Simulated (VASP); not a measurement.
# TiSb2: how numerical settings change the zone-centre modes, part 3 of 3

Aim: test the modes of TiSb2 against the numerical settings. The starting structure is a measured crystal structure from the Crystallography Open Database.

VASP 6.6.1.

Results so far: reference A2g (2) 293.6 cm⁻¹; a 5×5×5 mesh A2g (2) 297.0 cm⁻¹.

## Step 4: Modes with a cutoff of 270 eV

Level of this step: LDA; plane waves and PAW (Sb, Ti_sv) (VASP).

Against step 2 the input has ENCUT = 270.

INCAR reads:

```
SYSTEM = TiSb2
PREC = Accurate
ENCUT = 270
EDIFF = 1E-08
NELM = 100
ISMEAR = 1
SIGMA = 0.15
LREAL = .FALSE.
ALGO = Normal
GGA = CA
NBANDS = 28
LORBIT = 11
LWAVE = .FALSE.
LCHARG = .FALSE.
KPAR = 4
IBRION = 8
ISIF = 2
```

POSCAR reads:

```
TiSb2
1.0
   -3.2921279790      3.2921279790      2.8369838616
    3.2921279790     -3.2921279790      2.8369838616
    3.2921279790      3.2921279790     -2.8369838616
Sb Ti
4 2
Direct
    0.8465908203      0.6534091797      0.5000000000
    0.3465908203      0.8465908203      0.1931816407
    0.1534091797      0.3465908203      0.5000000000
    0.6534091797      0.1534091797      0.8068183593
    0.7500000000      0.7500000000      0.0000000000
    0.2500000000      0.2500000000      0.0000000000
```

KPOINTS reads:

```
Automatic mesh
0
Gamma
8 8 8
0 0 0
```

The projector-augmented-wave data sets are Sb and Ti_sv (LDA family, release 64).

Launch:

```
> mpirun -np 4 vasp_std
```

Output:

```text
[... set-up lines as in an earlier step ...]
 entering main loop
       N       E                     dE             d eps       ncg     rms          rms(c)
DAV:   1     0.314190699369E+03    0.31419E+03   -0.13825E+04  3592   0.971E+02
DAV:   2    -0.227914706516E+00   -0.31442E+03   -0.30663E+03  3620   0.328E+02
DAV:   3    -0.380876597095E+02   -0.37860E+02   -0.37273E+02  5592   0.103E+02
DAV:   4    -0.413294747635E+02   -0.32418E+01   -0.32286E+01  4732   0.260E+01
[...]
DAV:  13    -0.392695029811E+02   -0.29480E-06   -0.20182E-06  4564   0.913E-03    0.131E-03
DAV:  14    -0.392695030239E+02   -0.42788E-07   -0.23225E-07  4736   0.305E-03    0.518E-04
DAV:  15    -0.392695030217E+02    0.21919E-08   -0.29036E-08  3352   0.896E-04
   1 F= -.39269503E+02 E0= -.39270300E+02  d E =0.238959E-02
 Linear response reoptimize wavefunctions to high precision
DAV:   1    -0.392695030286E+02   -0.69076E-08   -0.24353E-09  2616   0.368E-04
DAV:   2    -0.392695030286E+02   -0.42746E-10   -0.50254E-10  2308   0.157E-04
 Linear response DOF=           4
 Linear response progress:
[...]
RMM:  25    -0.709796770905E+00    0.98817E-07   -0.66724E-07 22193   0.104E-03    0.256E-05
RMM:  26    -0.709796733988E+00    0.36917E-07   -0.55008E-07 22067   0.989E-04    0.257E-05
RMM:  27    -0.709796770812E+00   -0.36823E-07   -0.53358E-07 22405   0.944E-04    0.248E-05
 first order change of Fermi-energy  -0.46864E-03
 force on displaced ion       5 direction 1 : -10.457   0.000  -0.000
 Linear response progress:
  Degree of freedom:   4/  4
       N       E                     dE             d eps       ncg     rms          rms(c)
RMM:   1    -0.643403169637E+00   -0.64340E+00    0.24614E+01  4430   0.109E+02
RMM:   2    -0.583410884928E+00    0.59992E-01   -0.51790E-01  7714   0.448E+00    0.193E-01
RMM:   3    -0.583852214800E+00   -0.44133E-03   -0.36054E-02  8625   0.102E+00    0.862E-02
RMM:   4    -0.585073579619E+00   -0.12214E-02   -0.12863E-02 10417   0.425E-01    0.332E-02
[...]
RMM:  19    -0.586023227767E+00    0.32743E-06   -0.25427E-06 10921   0.135E-03    0.548E-05
RMM:  20    -0.586023155156E+00    0.72611E-07   -0.25005E-06 11181   0.124E-03    0.619E-05
RMM:  21    -0.586023241950E+00   -0.86794E-07   -0.20680E-06 11012   0.115E-03    0.584E-05
 first order change of Fermi-energy   0.19745E-03
 force on displaced ion       5 direction 3 :   0.000   0.000  -9.651
 Linear response finished
```

Elapsed: 12 min, on 4 MPI ranks of AMD EPYC 7R43, shared host; peak memory 1.8 GiB.

OUTCAR, selected parts (step 4):

```text
  Total       -0.2324234     -0.2324234     -0.1931436      0.0000000      0.0000000      0.0000000
  in kB       -3.0277509     -3.0277509     -2.5160579      0.0000000      0.0000000      0.0000000
  external PRESSURE =      -2.8571866 kB  Pullay stress =       0.0000000 kB

 POSITION                                       TOTAL-FORCE (eV/Angst)
 -----------------------------------------------------------------------------------
      1.01009      2.28204      2.83698        -0.002382      0.002382     -0.000000
      2.28204     -1.01009      2.83698         0.002382      0.002382     -0.000000
      2.28204      1.01009      0.00000         0.002382     -0.002382      0.000000
      1.01009      4.30221      0.00000        -0.002382     -0.002382      0.000000
      0.00000      0.00000      4.25548         0.000000      0.000000     -0.000000
      0.00000      0.00000      1.41849        -0.000000      0.000000     -0.000000
 -----------------------------------------------------------------------------------
    total drift:                               -0.000000     -0.000000      0.000000

[... 1 part as in an earlier step ...]

[... 1 further part left out ...]
```

With a cutoff of 270 eV the modes are at the top A2g (2) 295.8, Eg (2) 271.3 cm⁻¹, at the bottom B1u 107.0, Eg (1) 92.1 cm⁻¹, with 7 more of the listed ones between; the largest shift is +2.2 cm⁻¹, in A2g (2), from the reference.

## Step 5: Modes with a 12×12×12 mesh

Against step 2 the input has a 12×12×12 mesh.

Changes to INCAR since step 4:

```diff
@@ -2,3 +2,3 @@
 PREC = Accurate
-ENCUT = 270
+ENCUT = 450
 EDIFF = 1E-08
```

POSCAR is that of step 4.

KPOINTS reads:

```
Automatic mesh
0
Gamma
12 12 12
0 0 0
```

Launch:

```
> mpirun -np 4 vasp_std
```

Output:

```text
[... set-up lines as in an earlier step ...]
 entering main loop
       N       E                     dE             d eps       ncg     rms          rms(c)
DAV:   1     0.412324119532E+03    0.41232E+03   -0.17931E+04  9184   0.137E+03
DAV:   2     0.108236155930E+02   -0.40150E+03   -0.39221E+03  9868   0.402E+02
DAV:   3    -0.368636565253E+02   -0.47687E+02   -0.46750E+02 14960   0.123E+02
DAV:   4    -0.413141690569E+02   -0.44505E+01   -0.44258E+01 14436   0.325E+01
[...]
DAV:  13    -0.392697678684E+02   -0.20312E-06   -0.34366E-06 13188   0.134E-02    0.268E-03
DAV:  14    -0.392697678512E+02    0.17236E-07   -0.21125E-07 13724   0.280E-03    0.101E-03
DAV:  15    -0.392697678420E+02    0.91941E-08   -0.45885E-08 10448   0.113E-03
   1 F= -.39269768E+02 E0= -.39270754E+02  d E =0.295780E-02
 Linear response reoptimize wavefunctions to high precision
DAV:   1    -0.392697678438E+02   -0.18717E-08   -0.52428E-09  8268   0.466E-04
DAV:   2    -0.392697678439E+02   -0.81855E-10   -0.73218E-10  6364   0.214E-04
 Linear response DOF=           4
 Linear response progress:
[...]
RMM:   4    -0.298640034467E-01   -0.25594E-04   -0.27645E-04 61156   0.742E-02    0.202E-02
[...]
RMM:  25    -0.299030927367E-01   -0.15547E-07   -0.55331E-08 64147   0.176E-04    0.158E-06
RMM:  26    -0.299030824733E-01    0.10263E-07   -0.21830E-08 63869   0.175E-04    0.249E-06
RMM:  27    -0.299030819801E-01    0.49318E-09   -0.53470E-08 63686   0.175E-04    0.165E-06
 first order change of Fermi-energy   0.75923E-02
 force on displaced ion       1 direction 1 :  -8.768   0.322  -0.000
 Linear response progress:
  Degree of freedom:   2/  4
       N       E                     dE             d eps       ncg     rms          rms(c)
RMM:   1    -0.324240165653E-01   -0.32424E-01   -0.44330E-03 52320   0.121E+00
RMM:   2    -0.297679642230E-01    0.26561E-02   -0.61943E-03 55855   0.307E-01    0.442E-02
RMM:   3    -0.299065677644E-01   -0.13860E-03   -0.11770E-03 65327   0.114E-01    0.259E-02
RMM:   4    -0.299984646290E-01   -0.91897E-04   -0.20131E-04 64971   0.564E-02    0.446E-03
RMM:   5    -0.299972994324E-01    0.11652E-05   -0.67115E-05 68930   0.257E-02    0.301E-03
RMM:   6    -0.300041826797E-01   -0.68832E-05   -0.17640E-05 70117   0.134E-02    0.978E-04
RMM:   7    -0.300018031926E-01    0.23795E-05   -0.65883E-06 71654   0.736E-03    0.387E-04
```

The job ended after 41 min (4 MPI ranks).

The run was stopped at its time limit.

## Step 6: Comparison

| run | ended | A2g (2) | Eg (2) | Eu (2) | A2u | B1g | Eu (1) | B1u | Eg (1) | core minutes |
| --- | --- | --- | --- | --- | --- | --- | --- | --- | --- | --- |
| reference | converged | 293.6 | 270.7 | 245.6 | 184.7 | 133.4 | 113.5 | 106.7 | 91.9 | 92.9 |
| a 5×5×5 mesh | converged | 297.0 | 270.9 | 245.8 | 185.7 | 136.4 | 113.7 | 106.9 | 91.1 | 24.1 |
| a cutoff of 270 eV | converged | 295.8 | 271.3 | 246.4 | 185.3 | 133.8 | 113.7 | 107.0 | 92.1 | 46.7 |
| a 12×12×12 mesh | cut off by time | - | - | - | - | - | - | - | - | 164.0 |

Modes are in cm⁻¹, degenerate ones as one, matched between runs by symmetry and order. A number in brackets counts the listed modes of one symmetry from the lowest. The symmetry labels come from an automatic analysis and can be wrong where levels nearly coincide. Between the highest four and the lowest four, 3 more are left out. Core minutes are wall time times ranks of the run shown, on a shared host.

## Step 7: Results

```json
{
  "A2g (2), reference": "293.6 cm⁻¹",
  "Eg (1), reference": "91.9 cm⁻¹",
  "A2g (2), a 5×5×5 mesh": "297.0 cm⁻¹",
  "Eg (1), a 5×5×5 mesh": "91.1 cm⁻¹",
  "A2g (2), a cutoff of 270 eV": "295.8 cm⁻¹",
  "Eg (1), a cutoff of 270 eV": "92.1 cm⁻¹"
}
```

In words: The largest change comes with a 5×5×5 mesh: +3.4 cm⁻¹ in A2g (2). No finer setting gave a result, so this doesn't show that the reference is converged. These runs have no gap; if the crystal is a semiconductor, they miss the splitting of its polar modes and hang more on mesh and smearing. No result to use came from a 12×12×12 mesh. Further runs on this material are not shown.

[Lines on the potential files, build, host, timing and source positions are cut from VASP's logs without a mark.]

[Logs are printed without paths, hosts, clocks, repeated set-up lines and the standing remarks that a program may print on its own settings, such as how far it seeks lower states.]

[Hosts, paths, dates, database ids (printed as entryN), source tags and the programs' standing remarks are cut or masked in the printed files.]
